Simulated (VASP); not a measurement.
# MgAl2C2 (P-3m1) in VASP: a series of runs, part 2 of 2

VASP 6.6.1. The steps go on from the part before.

### Step 3. EvGW0 quasiparticle levels, PBE

POSCAR

```
MgAl2C2
1.0
    3.3770000000      0.0000000000      0.0000000000
   -1.6885000000      2.9245677886      0.0000000000
    0.0000000000      0.0000000000      5.8170000000
Al Mg C
2 1 2
Direct
    0.6666666667      0.3333333333      0.6227000000
    0.3333333333      0.6666666667      0.3773000000
    0.0000000000      0.0000000000      0.0000000000
    0.6666666667      0.3333333333      0.2654000000
    0.3333333333      0.6666666667      0.7346000000
```

INCAR.step1

```
PREC = Accurate ; ENCUT = 450
EDIFF = 1E-8 ; ISMEAR = 0
SIGMA = 0.01 ; LREAL = False
LASPH = True ; NELM = 80
ALGO = Fast ; LWAVE = True
LCHARG = False ; GGA = PE
```

INCAR.step2

```
PREC = Accurate ; ENCUT = 450
EDIFF = 1E-8 ; ISMEAR = 0
SIGMA = 0.01 ; LREAL = False
LASPH = True ; NELM = 1
ALGO = Exact ; LWAVE = True
LCHARG = False ; GGA = PE
NBANDS = 119 ; LOPTICS = True
ISTART = 1
```

INCAR.step3

```
PREC = Accurate ; ENCUT = 450
EDIFF = 1E-8 ; ISMEAR = 0
SIGMA = 0.01 ; LREAL = False
LASPH = True ; ALGO = EVGW0
LWAVE = False ; LCHARG = False
GGA = PE ; NELMGW = 4
NBANDS = 119 ; ENCUTGW = 90
NOMEGA = 50 ; PRECFOCK = Fast
ISTART = 1 ; NBANDSGW = 16
```

KPOINTS

```
regular mesh
0
Gamma
  4 4 2
```

Potentials or basis: VASP PAW PBE potentials, release 64 (Al_GW, Mg_GW, C_GW).

Run with:

```
$ cat potpaw_PBE.64/Al_GW/POTCAR potpaw_PBE.64/Mg_GW/POTCAR potpaw_PBE.64/C_GW/POTCAR > POTCAR
$ cp INCAR.step1 INCAR
$ mpirun -np 1 vasp_std > vasp.out
$ cp INCAR.step2 INCAR
$ mpirun -np 1 vasp_std > vasp.out
$ cp INCAR.step3 INCAR
$ mpirun -np 1 vasp_std > vasp.out
```

OUTCAR:

```text
PREC = Accurate
   ENCUT = 450
   EDIFF = 1E-8
   ISMEAR = 0
   LREAL = False
   LASPH = True
   GGA = PE
   NELMGW = 4
   ENCUTGW = 90
   PRECFOCK = Fast
   ISTART = 1

 ion  position               nearest neighbor table
   1  0.667  0.333  0.623-   5 2.06   5 2.06   5 2.06   4 2.08   2 2.42   2 2.42   2 2.42
   2  0.333  0.667  0.377-   4 2.06   4 2.06   4 2.06   5 2.08   1 2.42   1 2.42   1 2.42
   3  0.000  0.000  0.000-
   4  0.667  0.333  0.265-   2 2.06   2 2.06   2 2.06   1 2.08
   5  0.333  0.667  0.735-   1 2.06   1 2.06   1 2.06   2 2.08

  LATTYP: Found a hexagonal cell.
 ALAT       =     3.3770000000
 C/A-ratio  =     1.7225347942

  Lattice vectors:

 A1 = (   3.3770000000,   0.0000000000,   0.0000000000)
 A2 = (  -1.6885000000,   2.9245677886,   0.0000000000)
 A3 = (   0.0000000000,   0.0000000000,   5.8170000000)

Analysis of symmetry for initial positions (statically):
=====================================================================
[... 139 lines left out ...]
   LHFCALC =     T    Hartree Fock is set to
   PRECFOCK=fast      Normal, Fast or Accurate (Low or Medium for compatibility)
   ENCUT4O =  -1.0   cutoff for four orbital integrals eV
   NKREDX  =     1    reduce k-point grid by
   NKREDY  =     1    reduce k-point grid by
   NKREDZ  =     1    reduce k-point grid by
   AEXX    =    1.0000 exact exchange contribution
   HFSCREEN=    0.0000 screening length (either q_TF or 0.3 A-1)
   HFSCREENC=   0.0000 screening length for correlation (either q_TF or 0.3 A-1)
   ENCUTFOCK=  -1.0 apply spherical cutoff to Coloumb kernel
   IVDW    =     0    specifies the selected vdW correction
   LEPSILON=     F    determine dielectric tensor
   LRPA    =     F    only Hartree local field effects (RPA)
   LRPAFORCE           =     F    calculate RPA forces
   ENCUTGW             =  90.0    cutoff for response function in eV
   ENCUTGWSOFT         =  72.0    soft cutoff for Coulomb kernel in GW response function in eV
   ENCUTLF             =  -1.0    cutoff for local field effects
   NELMGW              =     4    number of iterations in solving QP/BSE equation
   NELMHF              =     1    number of iterations in the inner HF iteration
   NKREDLFX            =     1    NKREDLFY  =   1   NKREDLFZ  =   1
 non-spin polarized calculation
 Gauss-broadening in eV      SIGMA  =   0.01
  energy-cutoff  :      450.00
  volume of cell :       57.45
 maximum number of plane-waves:      1275
 NGX is ok and might be reduce to    24
  NGX = 14; NGY = 14; NGZ = 24
   NGX = 11   NGY = 11   NGZ = 21
 maximum number of plane-waves:       123
 NGX is ok and might be reduce to    14

 QP shifts <psi_nk| G(iteration)W_0 |psi_nk>: iteration 1
 for sc-GW calculations column KS-energies equals QP-energies in previous step
 and V_xc(KS)=  KS-energies - (<T + V_ion + V_H > + <T+V_H+V_ion>^1  + <V_x>^1)

 k-point   1 :       0.0000    0.0000    0.0000
  band No.  KS-energies  QP-energies   sigma(KS)   V_xc(KS)     V^pw_x(r,r')   Z            occupation Imag(sigma)

      1      -7.4830      -8.1195     -13.1136     -12.2031     -20.4116       0.6990       2.0000       1.3077
      2      -4.7367      -5.2765     -14.0025     -13.2390     -20.7489       0.7070       2.0000       0.9510
      3      -0.5376      -1.1391     -11.5843     -10.7441     -15.7112       0.7159       2.0000       0.3522
      4       4.9517       4.6067     -13.9413     -13.4857     -16.4158       0.7574       2.0000       0.0840
      5       4.9517       4.6067     -13.9413     -13.4857     -16.4158       0.7574       2.0000       0.0840
      6       5.4160       5.1490     -13.7293     -13.3788     -15.7174       0.7618       2.0000       0.0694
[... 621 lines left out ...]
      2      -4.6663      -4.6738     -14.3245       9.6476     -20.9272       0.7114       2.0000       0.8544
      3      -0.4918      -0.4965     -12.1200      11.6218     -15.9935       0.7234       2.0000       0.2885
      4       0.0620       0.0576     -12.4899      12.5458     -16.2663       0.7254       2.0000       0.2513
      5       1.2437       1.2399     -12.4726      13.7111     -15.6938       0.7373       2.0000       0.1762
      6       2.4309       2.4277     -12.5659      14.9925     -15.3983       0.7456       2.0000       0.1254
[... 8 lines left out ...]
     15      15.4839      15.4861     -10.6500      26.1368      -5.2239       0.7519       0.0000      -0.2041
     16      15.5457      15.5477      -9.6180      25.1664      -4.2019       0.7589       0.0000      -0.2233
```

OUTCAR.step2:

```text
PREC = Accurate
   ENCUT = 450
   EDIFF = 1E-8
   ISMEAR = 0
   LREAL = False
[... 735 lines left out ...]
     0.00000     9.77668     9.77668     8.48019     0.00000    -0.00000     0.00000
     1.11251    10.20160    10.20160     8.81191     0.00000    -0.00000     0.00000
     2.22502    11.91936    11.91936    10.11067     0.00000    -0.00000     0.00000
     3.33753    16.02744    16.02744    15.32219     0.00000    -0.00000     0.00000
     4.45004    12.17224    12.17224    21.01157     0.00000    -0.00000    -0.00000
     5.56255   -10.85938   -10.85938   -19.06395    -0.00000     0.00000     0.00000
[... 92 lines left out ...]
   109.02598     0.96516     0.96516     0.96797    -0.00000     0.00000    -0.00000
   110.13849     0.96590     0.96590     0.96865    -0.00000     0.00000    -0.00000
```

It took 2.7 min on 1 thread of Intel Xeon 6975P-C (Granite Rapids), shared host; peak memory 0.52 GiB.

Results:

```
Band gap on the k mesh, mean-field level : 1.67 eV, indirect (least direct gap 2.63 eV)
Quasiparticle gap                        : 2.37 eV
Least direct quasiparticle gap           : 3.41 eV
```

Quasiparticle gap after each update of the energies (eV): 2.26, 2.35, 2.37, 2.37

Caveat: the k mesh is coarse (spacing up to 0.54 Å⁻¹), so the values aren't converged; the cutoff is under 1.25 times the usual one of these potentials, so pressure, stress and relaxed cells hold a basis-set (Pulay) error; bands, screening cutoff and mesh are small and nothing is extrapolated, so the quasiparticle values aren't converged.

### Step 4. Band structure, HSE06

POSCAR is that of step 3.

INCAR.step1

```
PREC = Accurate
ENCUT = 520
EDIFF = 1E-5
ISMEAR = 0
SIGMA = 0.02
LREAL = F
LASPH = T
NELM = 60
ALGO = Normal
ISIF = 2
LWAVE = T
LCHARG = F
GGA = PE
```

INCAR.step2

```
PREC = Accurate
ENCUT = 520
EDIFF = 1E-6
ISMEAR = 0
SIGMA = 0.02
LREAL = F
LASPH = T
NELM = 60
ALGO = Normal
ISIF = 2
LWAVE = F
LCHARG = F
GGA = PE
LHFCALC = T
HFSCREEN = 0.2
PRECFOCK = Fast
ISTART = 1
```

KPOINTS

```
Automatic mesh
0
Gamma
  6 6 4
```

KPOINTS_OPT

```
path GMKGALHA,LM,KH
10
line-mode
reciprocal
 0.0000000000  0.0000000000  0.0000000000  G
 0.5000000000  0.0000000000  0.0000000000  M

 0.5000000000  0.0000000000  0.0000000000  M
 0.3333333333  0.3333333333  0.0000000000  K

 0.3333333333  0.3333333333  0.0000000000  K
 0.0000000000  0.0000000000  0.0000000000  G

 0.0000000000  0.0000000000  0.0000000000  G
 0.0000000000  0.0000000000  0.5000000000  A

 0.0000000000  0.0000000000  0.5000000000  A
 0.5000000000  0.0000000000  0.5000000000  L

 0.5000000000  0.0000000000  0.5000000000  L
 0.3333333333  0.3333333333  0.5000000000  H

 0.3333333333  0.3333333333  0.5000000000  H
 0.0000000000  0.0000000000  0.5000000000  A

 0.5000000000  0.0000000000  0.5000000000  L
 0.5000000000  0.0000000000  0.0000000000  M

 0.3333333333  0.3333333333  0.0000000000  K
 0.3333333333  0.3333333333  0.5000000000  H
```

Potentials or basis: VASP PAW PBE potentials, release 64 (Al, Mg, C).

Run with:

```
$ cat potpaw_PBE.64/Al/POTCAR potpaw_PBE.64/Mg/POTCAR potpaw_PBE.64/C/POTCAR > POTCAR
$ cp INCAR.step1 INCAR
$ mpirun -np 1 vasp_std > vasp.out
$ cp INCAR.step2 INCAR
$ mpirun -np 1 vasp_std > vasp.out
```

OUTCAR:

```text
PREC = Accurate
   ENCUT = 520
   EDIFF = 1E-6
   ISMEAR = 0
   LREAL = F
   LASPH = T
   NELM = 60
   ISIF = 2
   GGA = PE
   LHFCALC = T
   HFSCREEN = 0.2
   PRECFOCK = Fast
   ISTART = 1

 ion  position               nearest neighbor table
   1  0.667  0.333  0.623-   5 2.06   5 2.06   5 2.06   4 2.08   2 2.42   2 2.42   2 2.42   3 2.94
[... 575 lines left out ...]

  FORCE on cell =-STRESS in cart. coord.  units (eV):
  Direction    XX          YY          ZZ          XY          YZ          ZX
  --------------------------------------------------------------------------------------
  -------------------------------------------------------------------------------------
  Total        0.2328801      0.2328801     -1.0209190      0.0000000      0.0000000      0.0000000
  in kB        6.4945823      6.4945823    -28.4714806      0.0000000      0.0000000      0.0000000
  external PRESSURE =      -5.1607720 kB  Pullay stress =       0.0000000 kB

 VOLUME and BASIS-vectors are now :
 -----------------------------------------------------------------------------
  energy-cutoff  :      520.00
  volume of cell :       57.45
      direct lattice vectors                 reciprocal lattice vectors
     3.377000000  0.000000000  0.000000000     0.296120817  0.170965434  0.000000000
    -1.688500000  2.924567789  0.000000000     0.000000000  0.341930867  0.000000000
     0.000000000  0.000000000  5.817000000     0.000000000  0.000000000  0.171909919

 POSITION                                       TOTAL-FORCE (eV/Angst)
 -----------------------------------------------------------------------------------
      1.68850      0.97486      3.62225        -0.000000     -0.000000      3.157606
     -0.00000      1.94971      2.19475        -0.000000      0.000000     -3.157606
      0.00000      0.00000      0.00000         0.000000      0.000000      0.000000
      1.68850      0.97486      1.54383        -0.000000      0.000000      1.047607
     -0.00000      1.94971      4.27317        -0.000000     -0.000000     -1.047607
 -----------------------------------------------------------------------------------
    total drift:                               -0.000093     -0.000054      0.000825

  FREE ENERGIE OF THE ION-ELECTRON SYSTEM (eV)
  ---------------------------------------------------
  free  energy   TOTEN  =       -31.1356437035 eV

  energy  without entropy=      -31.1356437035  energy(sigma->0) =      -31.13564370
```

OUTCAR.step1:

```text
PREC = Accurate
   ENCUT = 520
   EDIFF = 1E-5
   ISMEAR = 0
   LREAL = F
[... 595 lines left out ...]
     -0.00000      1.94971      2.19475         0.000000     -0.000000     -3.074434
      0.00000      0.00000      0.00000         0.000000      0.000000      0.000000
      1.68850      0.97486      1.54383         0.000000     -0.000000      0.783945
     -0.00000      1.94971      4.27317        -0.000000      0.000000     -0.783945
 -----------------------------------------------------------------------------------
    total drift:                                0.000000     -0.000000      0.000000

  FREE ENERGIE OF THE ION-ELECTRON SYSTEM (eV)
  ---------------------------------------------------
  free  energy   TOTEN  =       -27.2864371748 eV

  energy  without entropy=      -27.2864371748  energy(sigma->0) =      -27.28643717
```

OSZICAR.step1:

```text
N       E                     dE             d eps       ncg     rms          rms(c)
DAV:   1     0.380753138909E+02    0.38075E+02   -0.69336E+03   584   0.114E+03
DAV:   2    -0.272849911399E+02   -0.65360E+02   -0.58269E+02   788   0.176E+02
DAV:   3    -0.313031587545E+02   -0.40182E+01   -0.39880E+01   728   0.455E+01
DAV:   4    -0.313690358395E+02   -0.65877E-01   -0.65834E-01   736   0.665E+00
DAV:   5    -0.313704244320E+02   -0.13886E-02   -0.13883E-02   724   0.986E-01    0.969E+00
DAV:   6    -0.274361425234E+02    0.39343E+01   -0.13438E+01   696   0.215E+01    0.313E+00
DAV:   7    -0.273147853157E+02    0.12136E+00   -0.67964E-01   700   0.584E+00    0.200E+00
DAV:   8    -0.272877348162E+02    0.27050E-01   -0.69585E-02   780   0.224E+00    0.488E-01
DAV:   9    -0.272863661461E+02    0.13687E-02   -0.12831E-02   668   0.915E-01    0.118E-01
DAV:  10    -0.272864162685E+02   -0.50122E-04   -0.64327E-04   692   0.215E-01    0.804E-02
DAV:  11    -0.272864392025E+02   -0.22934E-04   -0.41977E-05   708   0.572E-02    0.194E-02
DAV:  12    -0.272864371748E+02    0.20277E-05   -0.26630E-05   580   0.337E-02
   1 F= -.27286437E+02 E0= -.27286437E+02  d E =-.125600E-24
```

Run time: 30 min. Hardware: 1 thread of Intel Xeon Platinum 8488C (Sapphire Rapids), shared host; peak memory 0.35 GiB.

Results:

```
Free energy             : -31.1356 eV
Pressure                : -0.5 GPa
Largest force           : 3.158 eV/Å
Band gap on the k mesh  : 2.47 eV, indirect (least direct gap 3.53 eV)
Band gap along the path : 2.42 eV, indirect (least direct gap 3.53 eV)
```

Forces in eV/Å, atoms in the order of the input:
```
Al   0.000  0.000  3.158
Al   0.000  0.000 -3.158
Mg   0.000  0.000  0.000
C    0.000  0.000  1.048
C    0.000  0.000 -1.048
```

Levels at the corners of the path, in eV from the valence-band top:
| point | band 6 | band 7 | band 8 | band 9 | band 10 | band 11 |
| --- | --- | --- | --- | --- | --- | --- |
| Γ | -0.51 | 0.00 | 0.00 | 4.37 | 5.73 | 7.77 |
| M | -2.81 | -2.36 | -0.88 | 2.68 | 5.72 | 5.81 |
| M | -2.81 | -2.36 | -0.88 | 2.68 | 5.72 | 5.81 |
| K | -3.37 | -2.87 | -2.87 | 2.97 | 7.46 | 7.46 |
| K | -3.37 | -2.87 | -2.87 | 2.97 | 7.46 | 7.46 |
| Γ | -0.51 | 0.00 | 0.00 | 4.37 | 5.73 | 7.77 |
| Γ | -0.51 | 0.00 | 0.00 | 4.37 | 5.73 | 7.77 |
| A | -0.94 | -0.21 | -0.21 | 5.44 | 6.46 | 7.63 |
| A | -0.94 | -0.21 | -0.21 | 5.44 | 6.46 | 7.63 |
| L | -2.13 | -1.80 | -1.26 | 2.51 | 4.77 | 5.43 |
| L | -2.13 | -1.80 | -1.26 | 2.51 | 4.77 | 5.43 |
| H | -4.12 | -1.31 | -1.31 | 4.72 | 4.72 | 4.81 |
| H | -4.12 | -1.31 | -1.31 | 4.72 | 4.72 | 4.81 |
| A | -0.94 | -0.21 | -0.21 | 5.44 | 6.46 | 7.63 |
| L | -2.13 | -1.80 | -1.26 | 2.51 | 4.77 | 5.43 |
| M | -2.81 | -2.36 | -0.88 | 2.68 | 5.72 | 5.81 |
| K | -3.37 | -2.87 | -2.87 | 2.97 | 7.46 | 7.46 |
| H | -4.12 | -1.31 | -1.31 | 4.72 | 4.72 | 4.81 |

Caveat: the PAW data sets were made with another functional, which shifts forces and pressure a little.
